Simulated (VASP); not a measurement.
# Gap, carriers and strain in WN2 (P-6m2), part 3 of 3

Aim: the gap of WN2, the masses at its band edges and their response to strain. The start is a computed cell from the Materials Project.

VASP 6.6.1, plane waves and PAW; the level of theory is named at each step.

So far. Step 16 (Bands of the strained cell, strain along x 0.5 %): The run ends at a pressure of -13.32 GPa, with forces up to 8.4e-4 eV/Å. Step 18 (Bands of the strained cell): On this path the gap is indirect, 1.16 eV, with the valence top at A and the conduction bottom between A and Z. The least direct gap is 1.47 eV.

## (19) Strained cell, atoms relaxed

File INCAR:

```
SYSTEM = WN2
PREC = Accurate
ENCUT = 520
EDIFF = 1E-06
NELM = 100
ISMEAR = 0
SIGMA = 0.02
LREAL = .FALSE.
ALGO = Normal
GGA = CA
NBANDS = 14
LASPH = .TRUE.
LORBIT = 11
LWAVE = .FALSE.
LCHARG = .FALSE.
KPAR = 4
IBRION = 2
NSW = 30
ISIF = 2
EDIFFG = -0.003
```

File POSCAR:

```
WN2
1.0
    2.9164120520      0.0000000000      0.0000000000
   -1.4582060260      2.5383153596      0.0000000000
    0.0000000000      0.0000000000      3.9011090000
W N
1 2
Direct
    0.6666666670      0.3333333330      0.5000000000
    0.0000000000      0.0000000000      0.8186871554
    0.0000000000      0.0000000000      0.1813128446
```

File KPOINTS:

```
Automatic mesh
0
Gamma
10 10 8
0 0 0
```

Potentials, in the order of the species: W and N (LDA family, release 64).

Launch:

```console
$ mpirun -np 4 vasp_std
```

Elapsed: 41 s, on 4 MPI ranks of Intel Xeon Platinum 8488C (Sapphire Rapids), shared host; peak memory 0.74 GiB.

## (20) Bands of the strained cell

INCAR, as its differences from that of step 19:

```diff
@@ -10,3 +10,3 @@
 GGA = CA
-NBANDS = 14
+NBANDS = 21
 LASPH = .TRUE.
@@ -16,5 +16,2 @@
 KPAR = 4
-IBRION = 2
-NSW = 30
 ISIF = 2
-EDIFFG = -0.003
```

File POSCAR:

```
WN2
1.0
    2.9164120520      0.0000000000      0.0000000000
   -1.4582060260      2.5383153596      0.0000000000
    0.0000000000      0.0000000000      3.9011090000
W N
1 2
Direct
    0.6667767878      0.3335535747      0.5000000000
    0.9999449396      0.9998898792      0.8184229782
    0.9999449396      0.9998898792      0.1815770218
```

KPOINTS is that of step 19.

File KPOINTS_OPT:

```
Line mode
16
Line-mode
Reciprocal
  0.00000000   0.00000000   0.00000000 GAMMA
 -0.66501242   0.33250621   0.00000000 X

 -0.66501242   0.33250621   0.00000000 X
 -0.50000000   0.00000000   0.00000000 S

 -0.50000000   0.00000000   0.00000000 S
 -0.50000000   0.00000000   0.50000000 R

 -0.50000000   0.00000000   0.50000000 R
 -0.66501242   0.33250621   0.50000000 A

 -0.66501242   0.33250621   0.50000000 A
  0.00000000   0.00000000   0.50000000 Z

  0.00000000   0.00000000   0.50000000 Z
  0.00000000   0.00000000   0.00000000 GAMMA

  0.00000000   0.00000000   0.00000000 GAMMA
  0.00000000  -0.50000000   0.00000000 Y

  0.00000000  -0.50000000   0.00000000 Y
 -0.33498758  -0.33250621   0.00000000 X1

 -0.33498758  -0.33250621   0.00000000 X1
 -0.33498758  -0.33250621   0.50000000 A1

 -0.33498758  -0.33250621   0.50000000 A1
  0.00000000  -0.50000000   0.50000000 T

  0.00000000  -0.50000000   0.50000000 T
  0.00000000  -0.50000000   0.00000000 Y

  0.00000000   0.00000000   0.50000000 Z
  0.00000000  -0.50000000   0.50000000 T
```

Launch:

```console
$ mpirun -np 4 vasp_std
```

Wall time 29 s (4 MPI ranks); peak memory 1 GiB; 1.8 min of CPU time.

The run ends at a pressure of -13.32 GPa, with forces up to 8.4e-4 eV/Å.

## (21) Strained cell, atoms relaxed

INCAR, as its differences from that of step 20:

```diff
@@ -10,3 +10,3 @@
 GGA = CA
-NBANDS = 21
+NBANDS = 14
 LASPH = .TRUE.
@@ -16,2 +16,5 @@
 KPAR = 4
+IBRION = 2
+NSW = 30
 ISIF = 2
+EDIFFG = -0.003
```

File POSCAR:

```
WN2
1.0
    2.9164120520      0.0000000000      0.0000000000
   -1.4582060260      2.5256869250      0.0000000000
    0.0000000000      0.0000000000      3.8816034550
W N
1 2
Direct
    0.6666666670      0.3333333330      0.5000000000
    0.0000000000      0.0000000000      0.8186871554
    0.0000000000      0.0000000000      0.1813128446
```

KPOINTS is that of step 20.

Launch:

```console
$ mpirun -np 4 vasp_std
```

Run time: 15 s. Hardware: 4 MPI ranks; peak memory 0.59 GiB.

## (22) Bands of the strained cell

INCAR, as its differences from that of step 21:

```diff
@@ -10,3 +10,3 @@
 GGA = CA
-NBANDS = 14
+NBANDS = 21
 LASPH = .TRUE.
@@ -16,5 +16,2 @@
 KPAR = 4
-IBRION = 2
-NSW = 30
 ISIF = 2
-EDIFFG = -0.003
```

File POSCAR:

```
WN2
1.0
    2.9164120520      0.0000000000      0.0000000000
   -1.4582060260      2.5256869250      0.0000000000
    0.0000000000      0.0000000000      3.8816034550
W N
1 2
Direct
    0.6666666670      0.3333333330      0.5000000000
    0.0000000000      0.0000000000      0.8184482354
    0.0000000000      0.0000000000      0.1815517646
```

KPOINTS is that of step 21.

File KPOINTS_OPT:

```
Line mode
16
Line-mode
Reciprocal
  0.00000000   0.00000000   0.00000000 GAMMA
  0.50000000   0.00000000   0.00000000 M

  0.50000000   0.00000000   0.00000000 M
  0.33333333   0.33333333   0.00000000 K

  0.33333333   0.33333333   0.00000000 K
  0.00000000   0.00000000   0.00000000 GAMMA

  0.00000000   0.00000000   0.00000000 GAMMA
  0.00000000   0.00000000   0.50000000 A

  0.00000000   0.00000000   0.50000000 A
  0.50000000   0.00000000   0.50000000 L

  0.50000000   0.00000000   0.50000000 L
  0.33333333   0.33333333   0.50000000 H

  0.33333333   0.33333333   0.50000000 H
  0.00000000   0.00000000   0.50000000 A

  0.50000000   0.00000000   0.50000000 L
  0.50000000   0.00000000   0.00000000 M

  0.33333333   0.33333333   0.00000000 K
  0.33333333   0.33333333   0.50000000 H
```

Launch:

```console
$ mpirun -np 4 vasp_std
```

The job ended after 22 s (4 MPI ranks; peak memory 0.72 GiB).

The run ends at a pressure of -9.42 GPa, with forces up to 2.9e-4 eV/Å.

## (23) Strained cell, atoms relaxed

INCAR, as its differences from that of step 22:

```diff
@@ -10,3 +10,3 @@
 GGA = CA
-NBANDS = 21
+NBANDS = 14
 LASPH = .TRUE.
@@ -16,2 +16,5 @@
 KPAR = 4
+IBRION = 2
+NSW = 30
 ISIF = 2
+EDIFFG = -0.003
```

File POSCAR:

```
WN2
1.0
    2.9164120520      0.0000000000      0.0000000000
   -1.4582060260      2.5256869250      0.0000000000
    0.0000000000      0.0000000000      3.9206145450
W N
1 2
Direct
    0.6666666670      0.3333333330      0.5000000000
    0.0000000000      0.0000000000      0.8186871554
    0.0000000000      0.0000000000      0.1813128446
```

KPOINTS is that of step 22.

Launch:

```console
$ mpirun -np 4 vasp_std
```

Elapsed: 15 s, on 4 MPI ranks; peak memory 0.6 GiB.

## (24) Bands of the strained cell

INCAR, as its differences from that of step 23:

```diff
@@ -10,3 +10,3 @@
 GGA = CA
-NBANDS = 14
+NBANDS = 21
 LASPH = .TRUE.
@@ -16,5 +16,2 @@
 KPAR = 4
-IBRION = 2
-NSW = 30
 ISIF = 2
-EDIFFG = -0.003
```

File POSCAR:

```
WN2
1.0
    2.9164120520      0.0000000000      0.0000000000
   -1.4582060260      2.5256869250      0.0000000000
    0.0000000000      0.0000000000      3.9206145450
W N
1 2
Direct
    0.6666666670      0.3333333330      0.5000000000
    0.0000000000      0.0000000000      0.8189089146
    0.0000000000      0.0000000000      0.1810910854
```

KPOINTS is that of step 23.

KPOINTS_OPT is that of step 22.

Launch:

```console
$ mpirun -np 4 vasp_std
```

It took 20 s on 4 MPI ranks; peak memory 0.71 GiB; 74 s of CPU time.

The electronic bands at the labelled points (eV, zero at the valence-band top; v1 is the highest filled band, c1 the lowest empty one):

```csv
point,v4,v3,v2,v1,c1,c2,c3,c4
Γ,-6.01,-2.07,-2.07,-1.24,1.25,1.25,3.66,4.23
0.53 of the way,-5.32,-3.22,-2.56,-2.43,1.91,2.18,4.45,6.00
M,-4.92,-3.90,-3.12,-2.30,3.12,3.29,5.26,7.19
0.47 of the way,-5.79,-5.21,-1.99,-1.66,2.21,4.10,4.88,7.49
K,-7.06,-5.97,-1.43,-0.78,1.28,4.57,4.66,7.80
0.53 of the way,-5.48,-3.78,-2.44,-1.93,1.81,2.36,4.27,6.11
Γ,-6.01,-2.07,-2.07,-1.24,1.25,1.25,3.66,4.23
0.53 of the way,-5.63,-3.23,-3.23,-1.90,2.15,2.15,4.02,4.20
A,-4.95,-4.34,-4.34,-3.30,2.41,2.41,4.51,4.51
0.47 of the way,-5.73,-5.49,-3.04,-2.18,2.67,3.13,3.51,4.16
L,-6.48,-5.52,-2.02,-1.02,3.75,3.77,4.13,4.52
0.47 of the way,-6.08,-5.11,-2.34,-0.72,2.11,3.26,4.31,4.79
H,-6.13,-3.75,-3.67,0.00,1.56,1.81,4.20,5.53
0.47 of the way,-5.61,-5.47,-2.48,-1.59,1.82,3.53,4.11,4.17
A,-4.95,-4.34,-4.34,-3.30,2.41,2.41,4.51,4.51
jump to L,-6.48,-5.52,-2.02,-1.02,3.75,3.77,4.13,4.52
0.47 of the way,-6.08,-3.95,-2.21,-2.12,3.41,3.46,4.73,5.89
M,-4.92,-3.90,-3.12,-2.30,3.12,3.29,5.26,7.19
jump to K,-7.06,-5.97,-1.43,-0.78,1.28,4.57,4.66,7.80
0.53 of the way,-7.21,-4.37,-2.21,-0.89,1.56,2.67,5.45,5.85
H,-6.13,-3.75,-3.67,0.00,1.56,1.81,4.20,5.53
```

Of the projections kept (W, N), the largest for each band there; the rest of the weight can lie on other orbitals:

```csv
point,v4,v3,v2,v1,c1,c2,c3,c4
Γ,N 0.51,W 0.54,W 0.54,W 0.82,W 0.70,W 0.70,N 0.59,W 0.62
M,N 0.85,W 0.61,N 0.61,W 0.87,W 0.86,W 0.99,W 0.62,W 0.55
K,N 0.70,W 0.66,W 0.89,N 0.77,W 0.91,W 0.77,W 0.82,W 0.50
Γ,N 0.51,W 0.54,W 0.54,W 0.82,W 0.70,W 0.70,N 0.59,W 0.62
A,N 0.73,W 0.73,W 0.73,W 0.85,W 0.87,W 0.87,N 0.58,N 0.58
L,N 0.81,W 0.63,W 0.81,N 0.69,W 0.93,W 0.87,W 0.67,W 0.78
```

The path shows an indirect gap of 1.10 eV (valence top at H, conduction bottom between H and A). The least direct gap is 1.40 eV.

## (25) Deformation of the gap

This step: gap under strain, LDA; plane waves and PAW (VASP 6.6.1).

The slopes are differences of the gaps above.

No new run; the numbers come from the runs before.

Where slopes are missing, an edge lies between the mesh points, and the path need not meet all the copies that this strain parts, so a lower one can be missed; linear strain along the axis, or along all three, without spin-orbit coupling; gaps are the least on mesh and path; a direction without two finished runs is left out; the two slopes differ by curvature, or where strain splits an edge or moves it to another point. Gap under strain:

```csv
strain,gap at -0.5 % (eV),gap unstrained (eV),gap at +0.5 % (eV),slope under compression (eV per unit strain),slope under tension (eV per unit strain)
hydrostatic,1.203,1.154,1.105,-9.8,-9.74
along x,1.148,1.154,1.161,-,-
along y,1.156,1.154,1.154,-,-
along z,1.208,1.154,1.1,-10.74,-10.88
```

## (26) Orbitals for bands with HSE06

This step: PBE; plane waves and PAW (W, N) (VASP 6.6.1).

The hybrid starts from PBE orbitals, which saves many expensive cycles.

File INCAR:

```
SYSTEM = WN2
PREC = Accurate
ENCUT = 520
EDIFF = 1E-05
NELM = 100
ISMEAR = 0
SIGMA = 0.02
LREAL = .FALSE.
ALGO = Normal
GGA = PE
NBANDS = 14
LASPH = .TRUE.
LORBIT = 11
LWAVE = .TRUE.
LCHARG = .FALSE.
KPAR = 4
```

File POSCAR:

```
WN2
1.0
    2.9164120520      0.0000000000      0.0000000000
   -1.4582060260      2.5256869250      0.0000000000
    0.0000000000      0.0000000000      3.9011090000
W N
1 2
Direct
    0.6666666670      0.3333333330      0.5000000000
    0.0000000000      0.0000000000      0.8186871554
    0.0000000000      0.0000000000      0.1813128446
```

File KPOINTS:

```
Automatic mesh
0
Gamma
6 6 4
0 0 0
```

Launch:

```console
$ mpirun -np 4 vasp_std
```

Wall time 5.4 s (4 MPI ranks); peak memory 0.57 GiB; 19 s of CPU time.

The PAW data sets were made with LDA, a small mismatch for this functional.

A gap read on the k-mesh alone can miss the band edges.

Numbers from this step:

```yaml
bands: 14
irreducible_k_points: 21
free_energy_toten: -30.55 eV
fermi_energy: 8.308 eV
pressure: 1.899 GPa
conduction_bottom_at_k: 0.3333, 0.3333, 0
least_direct_gap_at_k: 0.3333, 0.3333, 0.5
gap_on_the_k_mesh: 1.242 eV
least_direct_gap_on_the_k_mesh: 1.573 eV
```

Force by atom:

```csv
atom,x (eV/Å),y (eV/Å),z (eV/Å),size
W1,0.0000,0.0000,0.0000,0.0000
N2,0.0000,0.0000,-0.0800,0.0800
N3,0.0000,0.0000,0.0800,0.0800
```

At this level the gap is 1.24 eV on the k-mesh of the self-consistent run, which can miss the band edges.

## (27) Bands with HSE06

This step: HSE06; plane waves and PAW (W, N) (VASP 6.6.1).

A quarter of screened exact exchange corrects much of the semilocal gap error; its cost forces a coarser mesh.

File INCAR:

```
SYSTEM = WN2
PREC = Accurate
ENCUT = 520
EDIFF = 1E-06
NELM = 100
ISMEAR = 0
SIGMA = 0.02
LREAL = .FALSE.
ALGO = Normal
LHFCALC = .TRUE.
AEXX = 0.25
GGA = PE
HFSCREEN = 0.2
LASPH = .TRUE.
NBANDS = 14
PRECFOCK = Fast
LORBIT = 11
LWAVE = .FALSE.
LCHARG = .FALSE.
KPAR = 4
ISIF = 2
```

POSCAR is that of step 26.

KPOINTS is that of step 26.

KPOINTS_OPT, as its differences from that of step 24:

```diff
@@ -1,3 +1,3 @@
 Line mode
-16
+8
 Line-mode
```

The run starts from files that an earlier step left in the folder.

Launch:

```console
$ mpirun -np 4 vasp_std
```

The job ended after 15 min (4 MPI ranks; peak memory 1.1 GiB; 59 min of CPU time).

This step gave:

- SCF cycles: 8
- free energy (TOTEN): -36.60 eV
- Fermi energy: 7.920 eV
- pressure: -11.03 GPa
- least gap on mesh and path: 1.628 eV
- least direct gap on mesh and path: 2.049 eV
- least direct gap at k: 0.2857, 0.2857, 0.5

Electronic bands along the path, in eV, zero at the valence-band top; v1 is the highest filled band, c1 the lowest empty one:

```csv
point,v4,v3,v2,v1,c1,c2,c3,c4
Γ,-6.93,-2.38,-2.38,-1.39,1.96,1.96,4.49,5.25
0.57 of the way,-6.10,-3.80,-3.08,-2.77,2.77,2.98,5.58,7.43
M,-5.71,-4.47,-3.65,-2.58,3.82,4.09,6.42,8.59
0.57 of the way,-6.97,-6.20,-2.06,-1.73,2.45,5.22,5.87,9.06
K,-7.97,-6.73,-1.53,-1.13,1.63,5.65,5.69,9.31
0.57 of the way,-6.36,-4.04,-2.64,-2.37,2.41,2.93,5.25,7.13
Γ,-6.93,-2.38,-2.38,-1.39,1.96,1.96,4.49,5.25
0.43 of the way,-6.65,-3.33,-3.33,-1.86,2.76,2.76,4.72,5.20
A,-5.71,-4.98,-4.98,-3.78,3.30,3.30,5.62,5.62
0.43 of the way,-6.36,-6.14,-3.77,-2.68,3.71,3.95,4.38,5.21
L,-7.22,-6.31,-2.30,-1.38,4.52,4.60,5.17,5.64
0.57 of the way,-6.90,-5.63,-2.99,-0.68,2.39,3.70,5.39,6.13
H,-6.99,-4.42,-4.23,0.00,2.17,2.36,5.32,6.71
0.57 of the way,-6.26,-6.06,-3.52,-2.35,3.22,4.10,4.72,5.18
A,-5.71,-4.98,-4.98,-3.78,3.30,3.30,5.62,5.62
jump to L,-7.22,-6.31,-2.30,-1.38,4.52,4.60,5.17,5.64
0.43 of the way,-7.04,-4.71,-2.45,-2.40,4.23,4.26,5.73,6.95
M,-5.71,-4.47,-3.65,-2.58,3.82,4.09,6.42,8.59
jump to K,-7.97,-6.73,-1.53,-1.13,1.63,5.65,5.69,9.31
0.43 of the way,-8.49,-5.37,-2.22,-1.15,1.83,4.03,6.51,7.68
H,-6.99,-4.42,-4.23,0.00,2.17,2.36,5.32,6.71
```

Of the projections kept (W, N), the largest for each band there; the rest of the weight can lie on other orbitals:

```csv
point,v4,v3,v2,v1,c1,c2,c3,c4
Γ,N 0.51,W 0.53,W 0.53,W 0.82,W 0.72,W 0.72,N 0.52,W 0.65
M,N 0.83,W 0.60,N 0.61,W 0.88,W 0.87,W 0.99,W 0.65,W 0.57
K,N 0.69,W 0.66,W 0.89,N 0.75,W 0.92,W 0.79,W 0.83,W 0.52
Γ,N 0.51,W 0.53,W 0.53,W 0.82,W 0.72,W 0.72,N 0.52,W 0.65
A,N 0.72,W 0.72,W 0.72,W 0.87,W 0.88,W 0.88,N 0.55,N 0.55
L,N 0.80,W 0.65,W 0.84,N 0.68,W 0.88,W 0.94,W 0.69,W 0.79
```

Force by atom:

```csv
atom,x (eV/Å),y (eV/Å),z (eV/Å),size
W1,0.000,0.000,0.000,0.000
N2,0.000,0.000,-0.180,0.180
N3,0.000,0.000,0.180,0.180
```

At this level the gap is 1.63 eV. The largest force, 0.18 eV/Å, shows that the atoms would still move at this level, mesh and basis.

## (28) What came out

- gap, LDA: 1.16 eV
- gap with spin-orbit coupling: 0.842 eV
- gap, HSE06 without spin-orbit coupling: 1.63 eV
- electron masses, over the table's valid entries, with spin-orbit coupling: 0.34 to 1.5 electron masses
- hole masses, over the table's valid entries, with spin-orbit coupling: 0.34 to 0.41 electron masses
- mean electronic dielectric constant: 13.6

In this P-6m2 structure the LDA gap is 1.16 eV and indirect; the smallest direct gap is 1.43 eV. A later run at the same level meets a smaller gap, 1.154 eV, at a k point that the dense mesh and the path miss, so 1.159 eV is an upper bound. Spin-orbit coupling changes the gap by -312 meV on the same mesh. HSE06, on a coarser mesh, gives 1.63 eV, 0.47 eV more. The masses of the two step lengths differ by up to 1 %, so the edges with valid masses are near parabolic there; other directions were not tested. The strain series leaves spin-orbit coupling out, which matters to this gap, so its slopes would differ with it. An edge lies off the Cartesian axes of reciprocal space, where x, y and z need not be principal axes, so masses along them can mix longitudinal and transverse values. Stretching all axes by 0.5 % moves the gap by -49 meV. Where a small direct gap sets a mass, a semilocal functional that makes the gap too small makes the mass too light; phonons, excitons and temperature are left out.

[Lines on the potential files, build, host, timing and source positions are cut from VASP's logs without a mark.]

[Logs are printed without paths, hosts, clocks, repeated set-up lines and the standing remarks that a program may print on its own settings, such as how far it seeks lower states.]

[Hosts, paths, dates, database ids (printed as entryN), source tags and the programs' standing remarks are cut or masked in the printed files.]

[In band tables of VASP the shares of atoms and orbitals are scaled to a sum of 1 inside the atoms' spheres.]

[Gaps and slopes under strain along one axis are those of the sampled path and mesh points; where strain splits equal valleys, another of them can be the edge.]
